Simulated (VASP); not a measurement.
# RbPdO3 (Pm-3m) in VASP: single point with PBEsol

Aim: the single point of RbPdO3 with PBEsol.

Program: VASP 6.6.1. These are calculated values, not measurements. Logs are shortened: lines on timing, memory, paths and dates and some standing lists are left out, and cuts for length are marked.

## (1) The cell of the first run

Symmetry: Pm-3m, No. 221, cubic system. Conventional cell: a = 4.128 Å, b = 4.128 Å, c = 4.128 Å, α = 90.00°, β = 90.00°, γ = 90.00°. Rb (site symmetry m-3m) has 12 O at 2.92 Å and 8 Pd at 3.58 Å within 3.8 Å. Within 2.7 Å of Pd (site symmetry m-3m) lie 6 O at 2.06 Å. Within 2.7 Å of O (site symmetry 4/mmm) lie 2 Pd at 2.06 Å.

## (2) Single point, PBEsol

Contents of INCAR:

```
PREC = Accurate
ENCUT = 520
EDIFF = 1E-6
ISMEAR = -1
SIGMA = 0.1
LREAL = F
LASPH = T
NELM = 80
ALGO = Normal
ISIF = 2
LWAVE = F
LCHARG = T
GGA = PS
LELF = T
LVHAR = T
NBANDS = 26
```

Contents of KPOINTS:

```
Automatic mesh
0
Gamma
  4 4 4
```

Contents of POSCAR:

```
RbPdO3
1.0
    4.1283100000      0.0000000000      0.0000000000
    0.0000000000      4.1283100000      0.0000000000
    0.0000000000      0.0000000000      4.1283100000
Rb Pd O
1 1 3
Direct
    0.5072630006      0.4927369994      0.5072630006
    0.0072764220     -0.0072764220      0.0072764220
    0.0072600423     -0.0072600423      0.5072704927
    0.0072600423      0.4927295073      0.0072600423
    0.5072704927     -0.0072600423      0.0072600423
```

Potentials or basis: VASP PAW PBE potentials, release 64 (Rb_sv, Pd, O).

Command:

```console
$ cat potpaw_PBE.64/Rb_sv/POTCAR potpaw_PBE.64/Pd/POTCAR potpaw_PBE.64/O/POTCAR > POTCAR
$ mpirun -np 1 vasp_std > vasp.out
```

OUTCAR:

```text
PREC = Accurate
   ENCUT = 520
   EDIFF = 1E-6
   ISMEAR = -1
   LREAL = F
   LASPH = T
   NELM = 80
   ISIF = 2
   GGA = PS

 ion  position               nearest neighbor table
   1  0.507  0.493  0.507-   3 2.92   4 2.92   5 2.92   3 2.92   3 2.92   4 2.92   5 2.92   5 2.92
                             4 2.92   5 2.92   3 2.92   4 2.92   2 3.58   2 3.58   2 3.58   2 3.58
   2  0.007  0.993  0.007-   3 2.06   4 2.06   5 2.06   4 2.06   3 2.06   5 2.06   1 3.58   1 3.58
                             1 3.58   1 3.58   1 3.58   1 3.58   1 3.58   1 3.58
   3  0.007  0.993  0.507-   2 2.06   2 2.06   1 2.92   1 2.92   1 2.92   1 2.92
   4  0.007  0.493  0.007-   2 2.06   2 2.06   1 2.92   1 2.92   1 2.92   1 2.92
   5  0.507  0.993  0.007-   2 2.06   2 2.06   1 2.92   1 2.92   1 2.92   1 2.92

  LATTYP: Found a simple cubic cell.
 ALAT       =     4.1283100000

  Lattice vectors:

 A1 = (   4.1283100000,   0.0000000000,   0.0000000000)
 A2 = (   0.0000000000,   4.1283100000,   0.0000000000)
 A3 = (   0.0000000000,   0.0000000000,   4.1283100000)

Analysis of symmetry for initial positions (statically):
=====================================================================
 Subroutine PRICEL returns:
 Original cell was already a primitive cell.

 Routine SETGRP: Setting up the symmetry group for a
 simple cubic supercell.

 Subroutine GETGRP returns: Found  6 space group operations
 (whereof  6 operations were pure point group operations)
 out of a pool of 48 trial point group operations.

The static configuration has the point symmetry C_3v.

Analysis of symmetry for dynamics (positions and initial velocities):
=====================================================================
 Subroutine PRICEL returns:
 Original cell was already a primitive cell.

 Routine SETGRP: Setting up the symmetry group for a
 simple cubic supercell.

 Subroutine GETGRP returns: Found  6 space group operations
 (whereof  6 operations were pure point group operations)
 out of a pool of 48 trial point group operations.

The dynamic configuration has the point symmetry C_3v.

 Subroutine INISYM returns: Found  6 space group operations
 (whereof  6 operations are pure point group operations),
 and found     1 'primitive' translations

----------------------------------------------------------------------------------------

                                     Primitive cell

[... 84 lines left out ...]
   EDIFF  = 0.1E-05   stopping-criterion for ELM
   LREAL  =      F    real-space projection
   EDIFFG = 0.1E-04   stopping-criterion for IOM
   NSW    =      0    number of steps for IOM
   IBRION =     -1    ionic relax: 0-MD 1-quasi-New 2-CG
   NFREE  =      0    steps in history (QN), initial steepest desc. (CG)
   ISIF   =      2    stress and relaxation
   ISYM   =      2    0-nonsym 1-usesym 2-fastsym
   POTIM  = 0.5000    time-step for ionic-motion
   TEBEG  =    0.0;   TEEND  =   0.0 temperature during run
   PSTRESS=    0.0 pullay stress
   NELECT =      37.0000    total number of electrons
   NUPDOWN=      -1.0000    fix difference up-down
   EMIN   =  10.00;   EMAX   =-10.00  energy-range for DOS
   EFERMI =   0.00;   METHOD = LEGACY
   ISMEAR =    -1;   SIGMA  =   0.10  broadening in eV -4-tet -1-fermi 0-gaus
   EFERMI_NEDOS =   21; number of points for ismear=-14 and -15
   IALGO  =     38    algorithm
   IMIX   =      4    mixing-type and parameters
     AMIX     =   0.40;   BMIX     =  1.00
     AMIX_MAG =   1.60;   BMIX_MAG =  1.00
  volume/ion in A,a.u.               =      14.07        94.96
  Fermi-wavevector in a.u.,A,eV,Ry     =   1.321406  2.497096 23.757339  1.746115
  Thomas-Fermi vector in A             =   2.451163
   LORBIT       =      0    0 simple, 1 ext, 2 COOP (PROOUT), +10 PAW based schemes
   GGA     = PS    functional components
   LHFCALC =     F    Hartree Fock is set to
   AEXX    =    0.0000 exact exchange contribution
   IVDW    =     0    specifies the selected vdW correction
   LEPSILON=     F    determine dielectric tensor
   LRPA    =     F    only Hartree local field effects (RPA)
 non-spin polarized calculation
  energy-cutoff  :      520.00
  volume of cell :       70.36
 maximum number of plane-waves:      1924
 NGX is ok and might be reduce to    32
   NGX = 15   NGY = 15   NGZ = 15

 number of electron      36.9999967 magnetization

 Free energy of the ion-electron system (eV)
  ---------------------------------------------------
  ext. energy  EPLUGINS =         0.00000000
  ---------------------------------------------------
  free energy    TOTEN  =       -24.79494785 eV

  energy without entropy =      -24.56260156  energy(sigma->0) =      -24.67877470

 E-fermi :   1.7191     XC(G=0): -10.7895

 val. band max:        1.7130031261   @ k =   0.2500   0.5000   0.2500
 cond. band min:       1.7451339323   @ k =   0.5000   0.5000   0.0000
 fundamental gap:      0.0321308062
 Fermi energy:         1.7191416106

 k-point     1 :       0.0000    0.0000    0.0000
  band No.  band energies     occupation
      1     -21.7908      2.00000
      2     -15.3336      2.00000
      3     -14.6279      2.00000
      4     -14.6279      2.00000
      5      -6.0320      2.00000
      6      -6.0320      2.00000
[... 366 lines left out ...]
     25      13.6083      0.00000
     26      14.9305      0.00000

------------------------ aborting loop because EDIFF is reached ----------------------------------------

  FORCE on cell =-STRESS in cart. coord.  units (eV):
  Direction    XX          YY          ZZ          XY          YZ          ZX
  --------------------------------------------------------------------------------------
  -------------------------------------------------------------------------------------
  Total       -3.5636009     -3.5636009     -3.5636009      0.0000029      0.0000029     -0.0000029
  in kB      -81.1489196    -81.1489196    -81.1489196      0.0000654      0.0000654     -0.0000654
  external PRESSURE =     -81.1489196 kB  Pullay stress =       0.0000000 kB

 VOLUME and BASIS-vectors are now :
 -----------------------------------------------------------------------------
  energy-cutoff  :      520.00
  volume of cell :       70.36
      direct lattice vectors                 reciprocal lattice vectors
     4.128310000  0.000000000  0.000000000     0.242229871  0.000000000  0.000000000
     0.000000000  4.128310000  0.000000000     0.000000000  0.242229871  0.000000000
     0.000000000  0.000000000  4.128310000     0.000000000  0.000000000  0.242229871

 POSITION                                       TOTAL-FORCE (eV/Angst)
 -----------------------------------------------------------------------------------
      2.09414      2.03417      2.09414         0.000139     -0.000139      0.000139
      0.03004      4.09827      0.03004        -0.000203      0.000203     -0.000203
      0.02997      4.09834      2.09417         0.000087     -0.000087     -0.000110
      0.02997      2.03414      0.02997         0.000087      0.000110      0.000087
      2.09417      4.09834      0.02997        -0.000110     -0.000087      0.000087
 -----------------------------------------------------------------------------------
    total drift:                               -0.000413      0.000413     -0.000413

  FREE ENERGIE OF THE ION-ELECTRON SYSTEM (eV)
  ---------------------------------------------------
  free  energy   TOTEN  =       -24.7949478518 eV

  energy  without entropy=      -24.5626015573  energy(sigma->0) =      -24.67877470
```

stdout:

```text
POSCAR found type information on POSCAR RbPdO
 POSCAR found :  3 types and       5 ions
 scaLAPACK will be used
 -----------------------------------------------------------------------------
|                                                                             |
|                                                                             |
|     You enforced a specific xc type in the INCAR file but a different       |
|     I HOPE YOU KNOW WHAT YOU ARE DOING!                                     |
|                                                                             |
 -----------------------------------------------------------------------------

 LDA part: xc-table for (Slater+PW92), standard interpolation
 POSCAR, INCAR and KPOINTS ok, starting setup
 FFT: planning ... GRIDC
 FFT: planning ... GRID_SOFT
 FFT: planning ... GRID
 WAVECAR not read
 entering main loop
```

Run time: 19 s. Hardware: 1 thread of Intel Xeon Platinum 8259CL at 2.50GHz (Skylake/Cascade Lake), shared host; peak memory 0.18 GiB.

Results:

* Free energy: -24.7949 eV
* Pressure: -8.1 GPa
* Band gap on the k mesh: zero (an odd number of electrons rules out a gap without spin polarisation)

Caveat: the k points lie up to 0.38 Å⁻¹ apart, too coarse for converged energies and pressures of a metal; the PAW data sets were made with another functional, which shifts forces and pressure a little; an odd number of electrons without spin polarisation forces a metal; a magnetic or distorted state may lie lower.
